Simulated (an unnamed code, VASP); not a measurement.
**CdPbSO in two plane-wave programs**

Aim: how closely do two programs agree when they are given the same cell, functional and k mesh? The cell is invented: As first built, before any earlier steps moved the atoms (in the runner's words): it takes the PbS structure with some of its atoms replaced by other elements, volume scaled by an estimate. It may not be a known or stable phase. The cell is taken from a series of VASP runs on this material, whose earlier steps may have relaxed, scaled or displaced it; both programs get it as it stands.

Main program and level: unnamed code; plane waves, with VASP 6.6.1 beside it; zone-centre phonons at LDA.

## Step 1: Set-up

It takes space group P1 (No. 1, triclinic). Conventional cell: a = 3.485 Å, b = 3.815 Å, c = 6.546 Å, α = 104.35°, β = 90.20°, γ = 116.84°. Nearest to Pb lie 3 O at 2.48 to 2.50 Å and 3 S at 2.98 to 3.09 Å. Nearest to Cd lie 2 O at 2.34 to 2.35 Å and 3 S at 2.54 to 2.58 Å. S has 3 Cd at 2.54 to 2.58 Å and 3 Pb at 2.98 to 3.09 Å nearest. Nearest to O lie 2 Cd at 2.34 to 2.35 Å and 3 Pb at 2.48 to 2.50 Å. As first built, before any earlier steps moved the atoms (in the runner's words): sites of the PbS structure (space group 187) filled with other elements, volume scaled by an estimate. Farther neighbours and most contacts between anions are not listed.

## Step 2: unnamed code: zone-centre phonons, LDA

The unnamed code runs on its default PAW (the set named soft_2) files.

Second derivatives magnify differences that forces hide, and they need a tight electronic threshold.

The input, input.yaml:

```yaml
crystal:
  lattice:
    - [3.4845284133, 0.0373016679, 0.0027962709]
    - [-1.7588269619, 3.3587475049, 0.4249282133]
    - [0.0071276996, 1.0282338125, 6.4644815989]
  atoms:
    - { symbol: Pb, position: [0.9504448466, 0.9037035568, 0.0482046533] }
    - { symbol: Cd, position: [0.0851269274, 0.168420641, 0.489261499] }
    - { symbol: S, position: [0.7119320077, 0.4261586888, 0.7110216946] }
    - { symbol: O, position: [0.5801662182, 0.1616441136, 0.2504391531] }
hamiltonian:
  xc: lda
  pseudopotentials: { kind: paw }
kpoints:
  mp_grid: { grid: [7, 7, 4] }
scf:
  occupations: { method: fixed }
phonons:
  method: dfpt
  qpoints: [[0, 0, 0]]
  dielectric: true
  rigid_motions: translations
```

Launch:

```
$ dft run input.yaml --threads 4 --pin off --max-ram 9216MiB --backend cpu --events-out ev --progress --plain --runs-dir out
```

Numbers of over 12 decimals in the logs are rounded to 6 here.

The log of the run:

```text
Engine: dft, aarch64-unknown-linux-gnu
Pseudopotentials: kind: paw
Pseudopotential: Pb, paw, valence charge 14, recommended cutoff 420 eV (normal), Pb.paw
Pseudopotential: Cd, paw, valence charge 20, recommended cutoff 420 eV (normal), Cd.paw
Pseudopotential: S, paw, valence charge 6, recommended cutoff 420 eV (normal), S.paw
Pseudopotential: O, paw, valence charge 6, recommended cutoff 420 eV (normal), O.paw
Functional definition: SPW92
  exchange = slater_x
  correlation = pw_c
Crystal: 4 atoms, lattice volume = 74.555 Å³
Basis set: ecut = 420 eV, 1463 PW (Γ), exchange–correlation on 48×54×90 points (8 copies of the dense FFT grid, shifted against one another)
Bands: 28, of which v1, the nominal top of the filled ones, is band 23 counted from 1 (22 counted from 0)
Symmetry: 1 space group operations
k-points: 99 of 196 (time reversal used)
Non-local potential: Pb, projectors of the file, l = 0: 2, l = 1: 2, l = 2: 2, l = 3: 2
Non-local potential: Cd, projectors of the file, l = 0: 3, l = 1: 2, l = 2: 2, l = 3: 1
Non-local potential: S, projectors of the file, l = 0: 2, l = 1: 2, l = 2: 2
Non-local potential: O, projectors of the file, l = 0: 2, l = 1: 2, l = 2: 1
PAW form: soft (Blöchl's): semilocal exchange-correlation on the pseudo side does not see the compensation charge
PAW frozen core: Pb, regenerated for the run's functional, and the local potential with it (the file was generated under x = pbe(κ = 0.804, μ = 0.219515), c = pbe(β = 0.066725))
PAW frozen core: Cd, regenerated for the run's functional, and the local potential with it (the file was generated under x = pbe(κ = 0.804, μ = 0.219515), c = pbe(β = 0.066725))
PAW frozen core: S, regenerated for the run's functional, and the local potential with it (the file was generated under x = pbe(κ = 0.804, μ = 0.219515), c = pbe(β = 0.066725))
PAW frozen core: O, regenerated for the run's functional, and the local potential with it (the file was generated under x = pbe(κ = 0.804, μ = 0.219515), c = pbe(β = 0.066725))
PAW one-centre angular grid: Pb, 590 points (default); XC on 64 Gauss nodes
PAW one-centre angular grid: Cd, 590 points (default); XC on 64 Gauss nodes
PAW one-centre angular grid: S, 110 points (default); XC on 64 Gauss nodes
PAW one-centre angular grid: O, 110 points (default); XC on 64 Gauss nodes
Initial density: superposition of atomic densities (neutral atoms: chi_scale 0, normalization atom), corrected by the library's trained network
Initial wavefunctions: pseudopotential atomic-orbital guess
Functional: x = slater, c = lda
SCF iter   1: F=—  HF=-21145.179820 eV  |F-HF|=—  |Δ(HF+E_count)|=         —  Δρ=1.54e-2  dr2=1.80e-1  ethr=1.77e-3  ⟨swp⟩=5.0  Hψ=9741  notcnv=0  defer=295
preconditioner: auto → Resta (q_TF=auto, 2.517 Å⁻¹)  ε∞=4.9  [insulator: Δε(μ)=0.341 eV  Ē_g=13.394 eV  n_scr=24 (ndim 8)  ℏωp=26.5 eV  f_vac=0.004  ε∞_Penn≈4.9]
SCF iter   2: F=—  HF=-21145.149826 eV  |F-HF|=—  |Δ(HF+E_count)|=   3.00e-2  Δρ=8.46e-3  dr2=4.79e-2  ethr=3.90e-4  ⟨swp⟩=2.0  Hψ=5630  notcnv=0  defer=295
SCF iter   3: F=—  HF=-21145.141691 eV  |F-HF|=—  |Δ(HF+E_count)|=   8.14e-3  Δρ=2.50e-3  dr2=4.18e-3  ethr=1.04e-4  ⟨swp⟩=2.0  Hψ=3611  notcnv=0  defer=297
SCF iter   4: F=—  HF=-21145.140543 eV  |F-HF|=—  |Δ(HF+E_count)|=   1.15e-3  Δρ=7.26e-4  dr2=3.09e-4  ethr=9.08e-6  ⟨swp⟩=2.7  Hψ=4279  notcnv=0  defer=297
SCF iter   5: F=—  HF=-21145.140465 eV  |F-HF|=—  |Δ(HF+E_count)|=   7.80e-5  Δρ=1.38e-4  dr2=1.48e-5  ethr=6.72e-7  ⟨swp⟩=2.0  Hψ=4538  notcnv=0  defer=271
SCF iter   6: F=—  HF=-21145.140468 eV  |F-HF|=—  |Δ(HF+E_count)|=   3.15e-6  Δρ=3.90e-5  dr2=1.03e-6  ethr=3.21e-8  ⟨swp⟩=2.3  Hψ=3826  notcnv=0  defer=176
SCF iter   7: F=—  HF=-21145.140471 eV  |F-HF|=—  |Δ(HF+E_count)|=   2.78e-6  Δρ=9.89e-6  dr2=9.49e-8  ethr=2.24e-9  ⟨swp⟩=2.1  Hψ=3836  notcnv=0  defer=146
SCF iter   8: F=—  HF=-21145.140471 eV  |F-HF|=—  |Δ(HF+E_count)|=   3.90e-9  Δρ=2.34e-6  dr2=4.81e-9  ethr=2.06e-10  ⟨swp⟩=2.7  Hψ=4333  notcnv=0  defer=146
SCF iter   9: F=—  HF=-21145.140471 eV  |F-HF|=—  |Δ(HF+E_count)|=  3.42e-10  Δρ=5.16e-7  dr2=1.61e-10  ethr=1.05e-11  ⟨swp⟩=2.0  Hψ=4427  notcnv=0  defer=146
SCF iter  10: F=-21145.140471 eV  HF=-21145.140471 eV  |F-HF|=7.28e-12  |Δ(HF+E_count)|=  7.28e-12  Δρ=1.25e-7  dr2=1.16e-11  ethr=1.00e-12  ⟨swp⟩=11.9  Hψ=17008  notcnv=0
SCF 1 converged in 10 iterations: F = -21145.140471 eV  dr2 = 1.16e-11
  greatest PAW one-centre occupation: 1.000 electrons in one spin orbital (limit 2), on the Cd atom at site 1 (counted from 0), in its partial waves of l = 0
NSCF: frozen V_eff on 6 k-points
DFPT response loops at Γ: preconditioner auto → Resta (q_TF=auto, 2.517 Å⁻¹)  ε∞=12.0 (no band partly filled); β = 1.00, the filter's whole step (`scf.mixing.beta` (0.50) is not read by the response loops at its default; to damp them type it under 1.00, their step now; it binds the ground state too); Broyden in place of MSR1
── the response to a field inside a basis, on 14×14×8 k-points: an SCF that follows is theirs, and a resumed run solves both again ──
Bands: 24, of which v1, the nominal top of the filled ones, is band 23 counted from 1 (22 counted from 0)
k-points: 784
Initial density: handed on by an earlier stage of this run
Initial wavefunctions: pseudopotential atomic-orbital guess (no wavefunctions were taken with the density)
Eigensolver: Dense (784 Hₖ)
SCF iter   1: F=—  HF=-21145.134047 eV  |F-HF|=—  |Δ(HF+E_count)|=         —  Δρ=4.21e-4  dr2=4.47e-5  ethr=1.00e-1
preconditioner: auto → Resta (q_TF=auto, 2.517 Å⁻¹)  ε∞=6.9  [insulator: Δε(μ)=0.522 eV  Ē_g=10.922 eV  n_scr=24 (ndim 8)  ℏωp=26.5 eV  f_vac=0.001  ε∞_Penn≈6.9]
SCF iter   2: F=—  HF=-21145.134040 eV  |F-HF|=—  |Δ(HF+E_count)|=   7.23e-6  Δρ=2.08e-4  dr2=1.63e-5  ethr=9.71e-8
SCF iter   3: F=—  HF=-21145.134038 eV  |F-HF|=—  |Δ(HF+E_count)|=   1.78e-6  Δρ=1.12e-4  dr2=3.24e-6  ethr=3.55e-8
SCF iter   4: F=-21145.134037 eV  HF=-21145.134037 eV  |F-HF|=1.16e-8  |Δ(HF+E_count)|=   5.70e-7  Δρ=1.09e-5  dr2=5.33e-8  ethr=7.05e-9
SCF 1 converged in 4 iterations: F = -21145.134037 eV  dr2 = 5.33e-8
DFPT response loops at Γ: preconditioner auto → Resta (q_TF=auto, 2.517 Å⁻¹)  ε∞=10.7 (no band partly filled); β = 1.00, the filter's whole step (`scf.mixing.beta` (0.50) is not read by the response loops at its default; to damp them type it under 1.00, their step now; it binds the ground state too); Broyden in place of MSR1
WARN: field response: ε∞ stands inside a basis, on 14×14×8 points; the force constants stand on the 7×7×4 k-mesh, whose period is 9.90 times the interband length at k = (0.0000, 0.0000, -0.5000), direct gap 0.850 eV, under 14: take them and everything formed from them as unconverged, and compare with a denser kpoints.mp_grid
SCF converged after 10 iterations
Free energy (F): -21145.140471 eV
Harris-Foulkes:  -21145.140471 eV  (|F-HF|=7.28e-12)
Internal energy: -21145.140471 eV  (E = F + TS)
E sigma→0 (E₀):  -21145.140471 eV
Fermi energy:    10.383270 eV
--- Per-component energies (eV) ---
  E_band       = -455.105174
  E_kinetic    = 1074.303394
  E_local      = -5068.904969  (includes V_loc(G=0)·N_el)
  E_nonlocal   = 475.560621
  E_hartree    = 2258.845578
  E_xc         = -564.646743
  E_vxc        = -537.301678  (∫ρ·V_xc dr)
  E_paw        = -14763.543016  (= ΣΔE_a)
  E_vpaw       = -916.456009  (= ΣTr[D̂ρ^β])
  E_aug_tail   = 0.002444  (compensation charges beyond the density's cutoff)
  E_ewald      = -4557.696752
  E_core_change = 0.938974  (= ΣΔE_core)
  E_smearing   = -0.000000  (= −TS)
  E_closure    = 0.000000  (closes the sum)
  Σ components = -21145.140471   (vs F -21145.140471, Δ=0.00e0)
--- Band table (eV; the first three rows and the last of 99) ---
  k-point 0: bands = [... 19 lower, 7.8993, 8.3073, 9.5575, 10.3833, 12.6907, 14.2840, 15.4150, 16.5450, ... 1 higher]
  k-point 1: bands = [... 19 lower, 7.9273, 8.6628, 9.5582, 10.3458, 11.8559, 14.8854, 15.3502, 16.4723, ... 1 higher]
  k-point 2: bands = [... 19 lower, 7.9559, 9.1345, 9.5245, 10.3075, 11.1576, 14.9661, 15.5845, 16.4105, ... 1 higher]
  k-point 98: bands = [... 19 lower, 6.8672, 7.9896, 8.7222, 9.3037, 11.9083, 13.2771, 14.3235, 15.2020, ... 1 higher]
--- Phonons (Γ-DFPT): 12 representative perturbations + reference, on 99 of 196 k-points (Σ response iterations 38) ---
  k mesh reduced under 1 symmetry operation, with k and −k counted as one. Each operation leaves every solved perturbation unchanged. A smaller set is not used because the run's symmetry group and k mesh have no further operation
  ASR residual: 6.032e-5 → 0.000e0 eV/Å²; symmetrization residual: 4.835e-6 eV/Å²
  ASR residual per site (eV/Å²): 6.03e-5 1.58e-5 1.10e-5 4.76e-5
  Γ frequencies (cm⁻¹): 0.00 0.00 0.00 61.61 62.84 128.42 138.61 172.58 176.54 197.26 226.22 338.89
  ε∞ (high-frequency dielectric tensor):
       10.507230    -0.000821    -0.001953
       -0.000821    10.084579     0.255443
       -0.001953     0.255443    11.243100
  ε⁰ (static dielectric tensor: ions relaxed, cell fixed):
       28.350930     0.350634     1.186953
        0.350634    29.162457     1.487342
        1.186953     1.487342    40.474595
  ε⁰ − ε∞ (ionic part):
       17.843701     0.351455     1.188907
        0.351455    19.077877     1.231900
        1.188907     1.231900    29.231495
  softest optical mode at Γ: 61.61 cm⁻¹; the repairs (sum rule, projections) moved no ω² at Γ by more than (1.39 cm⁻¹)²
  Born effective charges Z* (e; rows j = field, columns β = displacement):
    site 0:
         2.90712   -0.01044   -0.01329
        -0.01540    3.29192   -0.05451
        -0.00796   -0.05546    3.68338
    site 1:
         2.60316    0.00746    0.00392
         0.01012    2.29259    0.10118
        -0.00596    0.15229    3.08675
    site 2:
        -2.45238    0.00222    0.00103
         0.00659   -2.71668    0.00628
        -0.00908    0.17337   -3.05533
    site 3:
        -3.05790    0.00075    0.00834
        -0.00131   -2.86783   -0.05296
         0.02300   -0.27020   -3.71479
  Z* charge neutrality: 3.506e-3 e pre-enforcement
  solved inside a basis spanned on kpoints, on 14×14×8 k-points transformed towards the longest dipole: ε∞ is read to err by 4.7e-2, Z* by 3.0e-2 e (field_mesh: kpoints solves on kpoints); Z* is corrected for what the basis lacks
  optical modes at Γ without the LO–TO term, one row a degenerate level:
      ω (cm⁻¹)  modes    IR ((D/Å)²/amu)
         61.61      1             0.1985
         62.84      1             0.2917
        128.42      1             2.2700
[...]
optical modes at Γ + LO–TO along q̂ = [1.0000, 0.0000, 0.0000]:
      ω (cm⁻¹)  modes    IR ((D/Å)²/amu)
[...]
optical modes at Γ + LO–TO along q̂ = [0.0000, 1.0000, 0.0000]:
      ω (cm⁻¹)  modes    IR ((D/Å)²/amu)
[...]
optical modes at Γ + LO–TO along q̂ = [0.0000, 0.0000, 1.0000]:
      ω (cm⁻¹)  modes    IR ((D/Å)²/amu)
[...]
63.19      1             0.2254
        128.96      1             1.6301
        150.04      1             0.2050
        175.14      1            17.8429
        196.53      1            18.3618
        226.16      1             1.2440
        267.83      1             9.8782
        383.55      1            20.2387
--- Phonons (arbitrary-q DFPT): 1 explicit q-point ---
  q = [0, 0, 0] (of the zone-centre solve; hermiticity 1.24e-6, symmetrization 0.00e0): -0.00 -0.00 -0.00 61.61 62.84 128.42 138.61 172.58 176.54 197.26 226.22 338.89
  sum rule: each row above includes the acoustic sum rule's correction from the zone centre's row sums; it moved no ω² by more than (0.93 cm⁻¹)²
```

Wall time 3.3 min (4 threads of Arm Neoverse V2, shared host); peak memory 4.2 GiB; 13 min of CPU time.

The column dr2 measures how far the density is from self-consistency, as an energy; F and HF (Harris–Foulkes) agree once it is small.

(Part 1 of 3 ends here.)

[Lines on the potential files, build, host, timing and source positions are cut from VASP's logs without a mark.]

[Logs are printed without paths, hosts, clocks, repeated set-up lines and the standing remarks that a program may print on its own settings, such as how far it seeks lower states.]

[Hosts, paths, dates, database ids (printed as entryN), source tags and the programs' standing remarks are cut or masked in the printed files.]
